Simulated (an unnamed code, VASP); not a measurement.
# Li16Cd8HCl32 (H transfer from Cl to Cl): VASP beside the unnamed code

Aim: how closely do two programs agree when they are given the same cell, functional and k mesh? The unnamed-code run is a path of several images between two structures; VASP solves one of them, and the two are compared there.

Calculated with the unnamed code; plane waves, with VASP 6.6.1 beside it; PBEsol.

## Step 1: Starting point

The cell holds 57 atoms: 16 Li, 8 Cd, 32 Cl and 1 H. Its edges and angles: a = 12.949 Å, b = 12.809 Å, c = 10.609 Å, α = 66.4°, β = 65.0°, γ = 48.6°. It derives from Li2CdCl4 (Li2CdCl4 (Imma)). Nearest the centre at fractional (0.752, 0.502, 0.498): H57 at 0.38 Å, Cl36 at 1.50 Å, Cl27 at 1.72 Å, Li8 at 2.29 Å, Li11 at 2.30 Å, Cl32 at 3.13 Å, Cl39 at 3.13 Å, Cl52 at 3.18 Å. The cell carries charge +1.

## Step 2: unnamed code: path of images, PBEsol

The unnamed code runs on its default PAW (the set named soft_2) files.

With cell and atoms fixed, the geometry can't cause a difference; cores, projectors, grids and the points listed under the comparison can.

Input file input.yaml:

```yaml
crystal:
  lattice:
    - [0.0, 7.62069283, 10.46883193]
    - [7.38022985, 0.0, 10.46883193]
    - [7.38022985, 7.62069283, 0.0]
  atoms:
    - { symbol: Li, position: [0.19900964, 0.44456452, 0.04958668] }
    - { symbol: Li, position: [0.40911692, 0.70341306, 0.29685605] }
    - { symbol: Li, position: [0.69284778, 0.95078684, 0.55575653] }
    - { symbol: Li, position: [0.94168151, 0.19652327, 0.80373283] }
    - { symbol: Li, position: [0.12362043, 0.62364049, 0.62809011] }
    - { symbol: Li, position: [0.36760603, 0.88084106, 0.87962623] }
    - { symbol: Li, position: [0.62371242, 0.12894999, 0.12188553] }
    - { symbol: Li, position: [0.92013714, 0.34350889, 0.34652229] }
    - { symbol: Li, position: [0.1277199, 0.12076507, 0.11948984] }
    - { symbol: Li, position: [0.37510202, 0.372178, 0.37659623] }
    - { symbol: Li, position: [0.60997444, 0.65388925, 0.65678028] }
    - { symbol: Li, position: [0.87431628, 0.87843576, 0.87123165] }
    - { symbol: Li, position: [0.05670493, 0.80434313, 0.19587901] }
    - { symbol: Li, position: [0.31029938, 0.05164459, 0.44648121] }
    - { symbol: Li, position: [0.55419615, 0.30617961, 0.69404441] }
    - { symbol: Li, position: [0.80819576, 0.5537581, 0.94866533] }
    - { symbol: Cd, position: [-0.00197519, -0.00186899, 0.50156319] }
    - { symbol: Cd, position: [0.24961017, 0.24988349, 0.75038838] }
    - { symbol: Cd, position: [0.49749936, 0.49863675, 0.00206972] }
    - { symbol: Cd, position: [0.7616825, 0.75839948, 0.2417781] }
    - { symbol: Cd, position: [0.00098311, 0.50428532, 0.49594026] }
    - { symbol: Cd, position: [0.24736044, 0.75031459, 0.755007] }
    - { symbol: Cd, position: [0.50049288, 0.00230215, -0.00202791] }
    - { symbol: Cd, position: [0.75244523, 0.24522091, 0.249882] }
    - { symbol: Cl, position: [0.13303083, 0.12141285, 0.8788863] }
    - { symbol: Cl, position: [0.38589472, 0.36641477, 0.13278069] }
    - { symbol: Cl, position: [0.63732653, 0.61359759, 0.38674336] }
    - { symbol: Cl, position: [0.88486448, 0.86745137, 0.63384972] }
    - { symbol: Cl, position: [0.24370803, 0.74771374, 0.50954834] }
    - { symbol: Cl, position: [0.4951481, 0.99934315, 0.75456845] }
    - { symbol: Cl, position: [0.74554751, 0.25270361, 0.00176833] }
    - { symbol: Cl, position: [0.99442322, 0.50216686, 0.25193567] }
    - { symbol: Cl, position: [0.11559891, 0.63835999, 0.86421745] }
    - { symbol: Cl, position: [0.367387, 0.88942581, 0.11092095] }
    - { symbol: Cl, position: [0.61788071, 0.13606542, 0.36189101] }
    - { symbol: Cl, position: [0.84949796, 0.40296689, 0.59757829] }
    - { symbol: Cl, position: [0.24878155, 0.24574202, 0.00091779] }
    - { symbol: Cl, position: [0.50069044, 0.49072114, 0.25254791] }
    - { symbol: Cl, position: [0.74826143, 0.74843673, 0.49803547] }
    - { symbol: Cl, position: [0.99977898, 0.99848313, 0.74755745] }
    - { symbol: Cl, position: [0.00252358, 0.00207084, 0.25024012] }
    - { symbol: Cl, position: [0.24316658, 0.2563399, 0.50081087] }
    - { symbol: Cl, position: [0.50096204, 0.50796983, 0.74874215] }
    - { symbol: Cl, position: [0.74948134, 0.75296176, 1.00689029] }
    - { symbol: Cl, position: [0.13315675, 0.61432244, 0.38592075] }
    - { symbol: Cl, position: [0.3788714, 0.86549357, 0.64150575] }
    - { symbol: Cl, position: [0.63166971, 0.1143462, 0.88592946] }
    - { symbol: Cl, position: [0.88558944, 0.35874661, 0.13479282] }
    - { symbol: Cl, position: [3.142e-05, 0.49951459, 0.74391287] }
    - { symbol: Cl, position: [0.2546245, 0.74999317, 0.99816159] }
    - { symbol: Cl, position: [0.50909069, -0.00660867, 0.24733142] }
    - { symbol: Cl, position: [0.75740386, 0.25136106, 0.49229941] }
    - { symbol: Cl, position: [0.12705721, 0.1166721, 0.36697725] }
    - { symbol: Cl, position: [0.36190164, 0.3809298, 0.61933915] }
    - { symbol: Cl, position: [0.61041486, 0.63330713, 0.88370809] }
    - { symbol: Cl, position: [0.86850409, 0.89054684, 0.10967869] }
    - { symbol: H, position: [0.72052895, 0.51482335, 0.4857083] }
total_charge: 1
basis:
  ecutwfc: 420
  xc_grid: 2
hamiltonian:
  xc: pbesol
kpoints:
  mp_grid: { grid: [1, 1, 1] }
scf:
  occupations: { method: fixed }
  max_iter: 150
output:
  forces: true
neb:
  images: 3
  f_tol: 0.04
  climbing: true
  initial_path: idpp
  max_iterations: 45
  order_check: false
  final_atoms:
    - { symbol: Li, position: [0.19990031, 0.44359914, 0.05038789] }
    - { symbol: Li, position: [0.44295977, 0.693177, 0.30716316] }
    - { symbol: Li, position: [0.69351955, 0.94998276, 0.55676839] }
    - { symbol: Li, position: [0.95222658, 0.16222961, 0.83813381] }
    - { symbol: Li, position: [0.12712062, 0.62498875, 0.62608813] }
    - { symbol: Li, position: [0.3703326, 0.87814884, 0.88181436] }
    - { symbol: Li, position: [0.62128435, 0.12588636, 0.12624229] }
    - { symbol: Li, position: [0.90499023, 0.35843986, 0.33128438] }
    - { symbol: Li, position: [0.1299085, 0.11857376, 0.12222367] }
    - { symbol: Li, position: [0.3778351, 0.37426948, 0.37537343] }
    - { symbol: Li, position: [0.59432354, 0.66909445, 0.64192865] }
    - { symbol: Li, position: [0.87305766, 0.87409093, 0.87448636] }
    - { symbol: Li, position: [0.05393528, 0.8070694, 0.19330287] }
    - { symbol: Li, position: [0.3018718, 0.05978704, 0.44230303] }
    - { symbol: Li, position: [0.55515008, 0.30472144, 0.69565149] }
    - { symbol: Li, position: [0.80358761, 0.55807036, 0.94058686] }
    - { symbol: Cd, position: [-0.00082283, -0.00193541, 0.49780285] }
    - { symbol: Cd, position: [0.25115988, 0.25108915, 0.74925689] }
    - { symbol: Cd, position: [0.49466162, 0.50256799, 0.00231243] }
    - { symbol: Cd, position: [0.75420382, 0.75217717, 0.24820315] }
    - { symbol: Cd, position: [0.00682797, 0.51147798, 0.48891237] }
    - { symbol: Cd, position: [0.24725273, 0.74888553, 0.75252824] }
    - { symbol: Cd, position: [0.49914406, 0.00049105, -0.00011196] }
    - { symbol: Cd, position: [0.74830542, 0.24782606, 0.25149402] }
    - { symbol: Cl, position: [0.13858827, 0.11794922, 0.88243872] }
    - { symbol: Cl, position: [0.38505674, 0.36837193, 0.13424068] }
    - { symbol: Cl, position: [0.65107132, 0.60144111, 0.39891683] }
    - { symbol: Cl, position: [0.88729546, 0.86614001, 0.63199565] }
    - { symbol: Cl, position: [0.24706719, 0.75020655, 0.50465185] }
    - { symbol: Cl, position: [0.49490553, 0.99943777, 0.75460557] }
    - { symbol: Cl, position: [0.74038846, 0.25134373, 0.0057038] }
    - { symbol: Cl, position: [0.99728335, 0.49929389, 0.2546661] }
    - { symbol: Cl, position: [0.11637004, 0.63577248, 0.86389818] }
    - { symbol: Cl, position: [0.37030522, 0.88422422, 0.11614504] }
    - { symbol: Cl, position: [0.61567887, 0.1364661, 0.364584] }
    - { symbol: Cl, position: [0.85947734, 0.3914681, 0.60885913] }
    - { symbol: Cl, position: [0.24858363, 0.24576534, 0.00092075] }
    - { symbol: Cl, position: [0.5015498, 0.49572357, 0.2501701] }
    - { symbol: Cl, position: [0.75087239, 0.74572153, 0.50107138] }
    - { symbol: Cl, position: [0.99704137, 0.99467397, 0.74903149] }
    - { symbol: Cl, position: [-0.00044984, 0.00497229, 0.24726951] }
    - { symbol: Cl, position: [0.24231851, 0.25951559, 0.50029969] }
    - { symbol: Cl, position: [0.50015556, 0.50798944, 0.74936332] }
    - { symbol: Cl, position: [0.74888894, 0.7508582, 1.006416] }
    - { symbol: Cl, position: [0.13881863, 0.61868113, 0.38166652] }
    - { symbol: Cl, position: [0.36701389, 0.87646736, 0.63989539] }
    - { symbol: Cl, position: [0.6304227, 0.11243543, 0.88791869] }
    - { symbol: Cl, position: [0.88299031, 0.36049303, 0.12392351] }
    - { symbol: Cl, position: [0.00178013, 0.50006498, 0.74085514] }
    - { symbol: Cl, position: [0.25141801, 0.7531042, 0.99538937] }
    - { symbol: Cl, position: [0.50579548, -0.00602922, 0.24950926] }
    - { symbol: Cl, position: [0.75713925, 0.25101294, 0.49237638] }
    - { symbol: Cl, position: [0.11611207, 0.12796036, 0.36460407] }
    - { symbol: Cl, position: [0.36311229, 0.38227417, 0.61808188] }
    - { symbol: Cl, position: [0.60830174, 0.6357616, 0.87240999] }
    - { symbol: Cl, position: [0.86408214, 0.88438374, 0.11597066] }
    - { symbol: H, position: [0.76027287, 0.47829158, 0.52205552] }
```

Command:

```
$ dft run input.yaml --threads 32 --pin off --max-ram 84787MiB --backend cuda --events-out ev --progress --plain --runs-dir out --max-vram 78GiB
```

Numbers of over 12 decimals in the logs are rounded to 6 here.

The program printed:

```text
Warning: neb: disabling space-group detection — the band's intermediate images generally break the endpoint symmetry, so no spatial operation reduces the k-mesh or symmetrises the density, except that a semilocal band can use its path's symmetry ahead of convergence; time reversal is kept, so that k and −k are solved as one point where they differ and the mesh holds both, and exact exchange and, on two spinor compone [...]
Engine: dft, aarch64-unknown-linux-gnu
Pseudopotentials: kind: paw
Pseudopotential: Li, paw, valence charge 3, recommended cutoff 420 eV (normal), Li.paw
Pseudopotential: Cd, paw, valence charge 20, recommended cutoff 420 eV (normal), Cd.paw
Pseudopotential: Cl, paw, valence charge 7, recommended cutoff 420 eV (normal), Cl.paw
Pseudopotential: H, paw, valence charge 1, recommended cutoff 420 eV (normal), H.paw
Functional definition: PBEsol
  exchange = pbesol_x
  correlation = pbesol_c
parallel-image band execution: 3 concurrent image workers
NEB image 0
[...]
Crystal: 57 atoms, lattice volume = 1177.586 Å³
Basis set: ecut = 420 eV, 23051 PW (Γ), exchange–correlation on 180×180×144 points (8 copies of the dense FFT grid, shifted against one another)
Bands: 273, of which v1, the nominal top of the filled ones, is band 216 counted from 1 (215 counted from 0)
Symmetry: 1 space group operations
k-points: 1
Non-local potential: Li, projectors of the file, l = 0: 3, l = 1: 2, l = 2: 1
Non-local potential: Cd, projectors of the file, l = 0: 3, l = 1: 2, l = 2: 2, l = 3: 1
Non-local potential: Cl, projectors of the file, l = 0: 2, l = 1: 2, l = 2: 2
Non-local potential: H, projectors of the file, l = 0: 2, l = 1: 1
PAW form: soft (Blöchl's): semilocal exchange-correlation on the pseudo side does not see the compensation charge
PAW frozen core: Cd, regenerated for the run's functional, and the local potential with it (the file was generated under x = pbe(κ = 0.804, μ = 0.219515), c = pbe(β = 0.066725))
PAW frozen core: Cl, regenerated for the run's functional, and the local potential with it (the file was generated under x = pbe(κ = 0.804, μ = 0.219515), c = pbe(β = 0.066725))
PAW one-centre angular grid: Li, 110 points (default); XC on 64 Gauss nodes
PAW one-centre angular grid: Cd, 590 points (default); XC on 64 Gauss nodes
PAW one-centre angular grid: Cl, 110 points (default); XC on 64 Gauss nodes
PAW one-centre angular grid: H, 110 points (default); XC on 64 Gauss nodes
Initial density: superposition of atomic densities (neutral atoms scaled as one to the charged cell's electrons: chi_scale 0, normalization atom), corrected by the library's trained network
Initial wavefunctions: pseudopotential atomic-orbital guess
[...]
Functional: x = pbesol(κ = 0.804, μ = 0.123457), c = pbesol(β = 0.046)
SCF iter   1: F=—  HF=-102770.383799 eV  |F-HF|=—  |Δ(HF+E_count)|=         —  Δρ=5.89e-3  dr2=8.02e-1  ethr=1.77e-3  ⟨swp⟩=4.0  Hψ=788  notcnv=0  defer=54
preconditioner: auto → Resta (q_TF=auto, 2.308 Å⁻¹)  ε∞=3.4  [insulator: Δε(μ)=3.579 eV  Ē_g=12.928 eV  n_scr=242 (ndim 8)  ℏωp=19.8 eV  f_vac=0.062  ε∞_Penn≈3.4]
SCF iter   2: F=—  HF=-102770.143290 eV  |F-HF|=—  |Δ(HF+E_count)|=   2.41e-1  Δρ=1.66e-3  dr2=7.21e-2  ethr=1.86e-4  ⟨swp⟩=3.0  Hψ=428  notcnv=0  defer=55
[...]
SCF iter   8: F=-102770.130604 eV  HF=-102770.130604 eV  |F-HF|=1.25e-8  |Δ(HF+E_count)|=   2.18e-7  Δρ=1.33e-6  dr2=2.12e-8  ethr=2.31e-11  ⟨swp⟩=4.0  Hψ=833  notcnv=0
SCF 1 converged in 8 iterations: F = -102770.130604 eV  dr2 = 2.12e-8
  greatest PAW one-centre occupation: 1.000 electrons in one spin orbital (limit 2), on the Cd atom at site 19 (counted from 0), in its partial waves of l = 0
[...]
NSCF: frozen V_eff on 1 k-points
NEB image 4
[...]
SCF 2 converged in 8 iterations: F = -102770.130771 eV  dr2 = 2.20e-8
[...]
SCF 3 converged in 8 iterations: F = -102770.108051 eV  dr2 = 2.15e-8
[...]
SCF 4 converged in 8 iterations: F = -102770.079865 eV  dr2 = 2.17e-8
[...]
SCF 5 converged in 8 iterations: F = -102770.100293 eV  dr2 = 2.08e-8
[...]
SCF 6 converged in 6 iterations: F = -102770.126712 eV  dr2 = 9.80e-8
[...]
SCF 7 converged in 7 iterations: F = -102770.119941 eV  dr2 = 8.94e-9
[...]
SCF 8 converged in 6 iterations: F = -102770.123368 eV  dr2 = 9.46e-8
[...]
SCF 9 converged in 6 iterations: F = -102770.128505 eV  dr2 = 6.67e-8
[...]
SCF 10 converged in 7 iterations: F = -102770.122781 eV  dr2 = 6.40e-9
[...]
SCF 11 converged in 6 iterations: F = -102770.125298 eV  dr2 = 9.03e-8
[...]
SCF 12 converged in 5 iterations: F = -102770.129045 eV  dr2 = 3.49e-8
[...]
SCF 13 converged in 6 iterations: F = -102770.124524 eV  dr2 = 1.35e-8
[...]
SCF 14 converged in 5 iterations: F = -102770.126215 eV  dr2 = 5.01e-8
[...]
SCF 15 converged in 5 iterations: F = -102770.129202 eV  dr2 = 1.55e-8
[...]
SCF 16 converged in 5 iterations: F = -102770.124685 eV  dr2 = 1.49e-8
[...]
SCF 17 converged in 5 iterations: F = -102770.126581 eV  dr2 = 3.00e-8
[...]
SCF converged after 5 iterations
[...]
atoms:
    - { symbol: Li, position: [0.199793, 0.443876, 0.049651] }
    - { symbol: Li, position: [0.427344, 0.697958, 0.302375] }
    - { symbol: Li, position: [0.693009, 0.950646, 0.556438] }
    - { symbol: Li, position: [0.946334, 0.181223, 0.819109] }
    - { symbol: Li, position: [0.125251, 0.624062, 0.627070] }
    - { symbol: Li, position: [0.368488, 0.879580, 0.880929] }
    - { symbol: Li, position: [0.622621, 0.127188, 0.123996] }
    - { symbol: Li, position: [0.912906, 0.350089, 0.338446] }
    - { symbol: Li, position: [0.128602, 0.119494, 0.120809] }
    - { symbol: Li, position: [0.376076, 0.373242, 0.376259] }
    - { symbol: Li, position: [0.600999, 0.662075, 0.650439] }
    - { symbol: Li, position: [0.873489, 0.876342, 0.873105] }
    - { symbol: Li, position: [0.055238, 0.805568, 0.194752] }
    - { symbol: Li, position: [0.305982, 0.055832, 0.444254] }
    - { symbol: Li, position: [0.554788, 0.305645, 0.694715] }
    - { symbol: Li, position: [0.805839, 0.555985, 0.944515] }
    - { symbol: Cd, position: [-0.00139473, -0.00208351, 0.499641] }
    - { symbol: Cd, position: [0.250274, 0.250404, 0.749905] }
    - { symbol: Cd, position: [0.495849, 0.500663, 0.00242274] }
    - { symbol: Cd, position: [0.757884, 0.754847, 0.245424] }
    - { symbol: Cd, position: [0.0032995, 0.507516, 0.492772] }
    - { symbol: Cd, position: [0.247094, 0.749591, 0.753880] }
    - { symbol: Cd, position: [0.499744, 0.00123217, -0.0009129] }
    - { symbol: Cd, position: [0.750252, 0.246428, 0.250742] }
    - { symbol: Cl, position: [0.135457, 0.119680, 0.880674] }
    - { symbol: Cl, position: [0.385674, 0.367151, 0.133524] }
    - { symbol: Cl, position: [0.647674, 0.604643, 0.395473] }
    - { symbol: Cl, position: [0.886049, 0.866765, 0.633162] }
    - { symbol: Cl, position: [0.245543, 0.748756, 0.507027] }
    - { symbol: Cl, position: [0.494849, 0.999281, 0.754757] }
    - { symbol: Cl, position: [0.742986, 0.252049, 0.00355668] }
    - { symbol: Cl, position: [0.996525, 0.500437, 0.252677] }
    - { symbol: Cl, position: [0.115932, 0.637056, 0.863879] }
    - { symbol: Cl, position: [0.368635, 0.886710, 0.113667] }
    - { symbol: Cl, position: [0.616546, 0.136422, 0.363250] }
    - { symbol: Cl, position: [0.852864, 0.399580, 0.600655] }
    - { symbol: Cl, position: [0.248590, 0.245572, 0.00100903] }
    - { symbol: Cl, position: [0.500991, 0.493285, 0.251589] }
    - { symbol: Cl, position: [0.749274, 0.747578, 0.499905] }
    - { symbol: Cl, position: [0.998262, 0.996763, 0.748279] }
    - { symbol: Cl, position: [0.000961334, 0.00335546, 0.248836] }
    - { symbol: Cl, position: [0.242725, 0.257733, 0.500727] }
    - { symbol: Cl, position: [0.500389, 0.508376, 0.749174] }
    - { symbol: Cl, position: [0.748966, 0.751815, 1.006987] }
    - { symbol: Cl, position: [0.135465, 0.616220, 0.384114] }
    - { symbol: Cl, position: [0.372532, 0.871341, 0.640691] }
    - { symbol: Cl, position: [0.630851, 0.113444, 0.886886] }
    - { symbol: Cl, position: [0.884261, 0.359593, 0.129012] }
    - { symbol: Cl, position: [0.000864337, 0.499587, 0.742555] }
    - { symbol: Cl, position: [0.252847, 0.751472, 0.996951] }
    - { symbol: Cl, position: [0.507482, -0.00671882, 0.248511] }
    - { symbol: Cl, position: [0.757533, 0.251056, 0.492028] }
    - { symbol: Cl, position: [0.121843, 0.121958, 0.365524] }
    - { symbol: Cl, position: [0.362551, 0.381468, 0.618861] }
    - { symbol: Cl, position: [0.609007, 0.634799, 0.878458] }
    - { symbol: Cl, position: [0.866088, 0.887101, 0.113233] }
    - { symbol: H, position: [0.743817, 0.498936, 0.501414] }
```

Run time: 6.1 s. Hardware: 1 × NVIDIA GB200 (shared by up to 2 runs) with 32 threads of Arm Neoverse V2, shared host; peak memory 1.9 GiB.

The column dr2 measures how far the density is from self-consistency, as an energy; F and HF (Harris–Foulkes) agree once it is small.

(Part 1 of 3 ends here.)

[Lines on the potential files, build, host, timing and source positions are cut from VASP's logs without a mark.]

[Logs are printed without paths, hosts, clocks, repeated set-up lines and the standing remarks that a program may print on its own settings, such as how far it seeks lower states.]

[Hosts, paths, dates, database ids (printed as entryN), source tags and the programs' standing remarks are cut or masked in the printed files.]

[VASP runs that did not converge can be left out without a line of their own.]
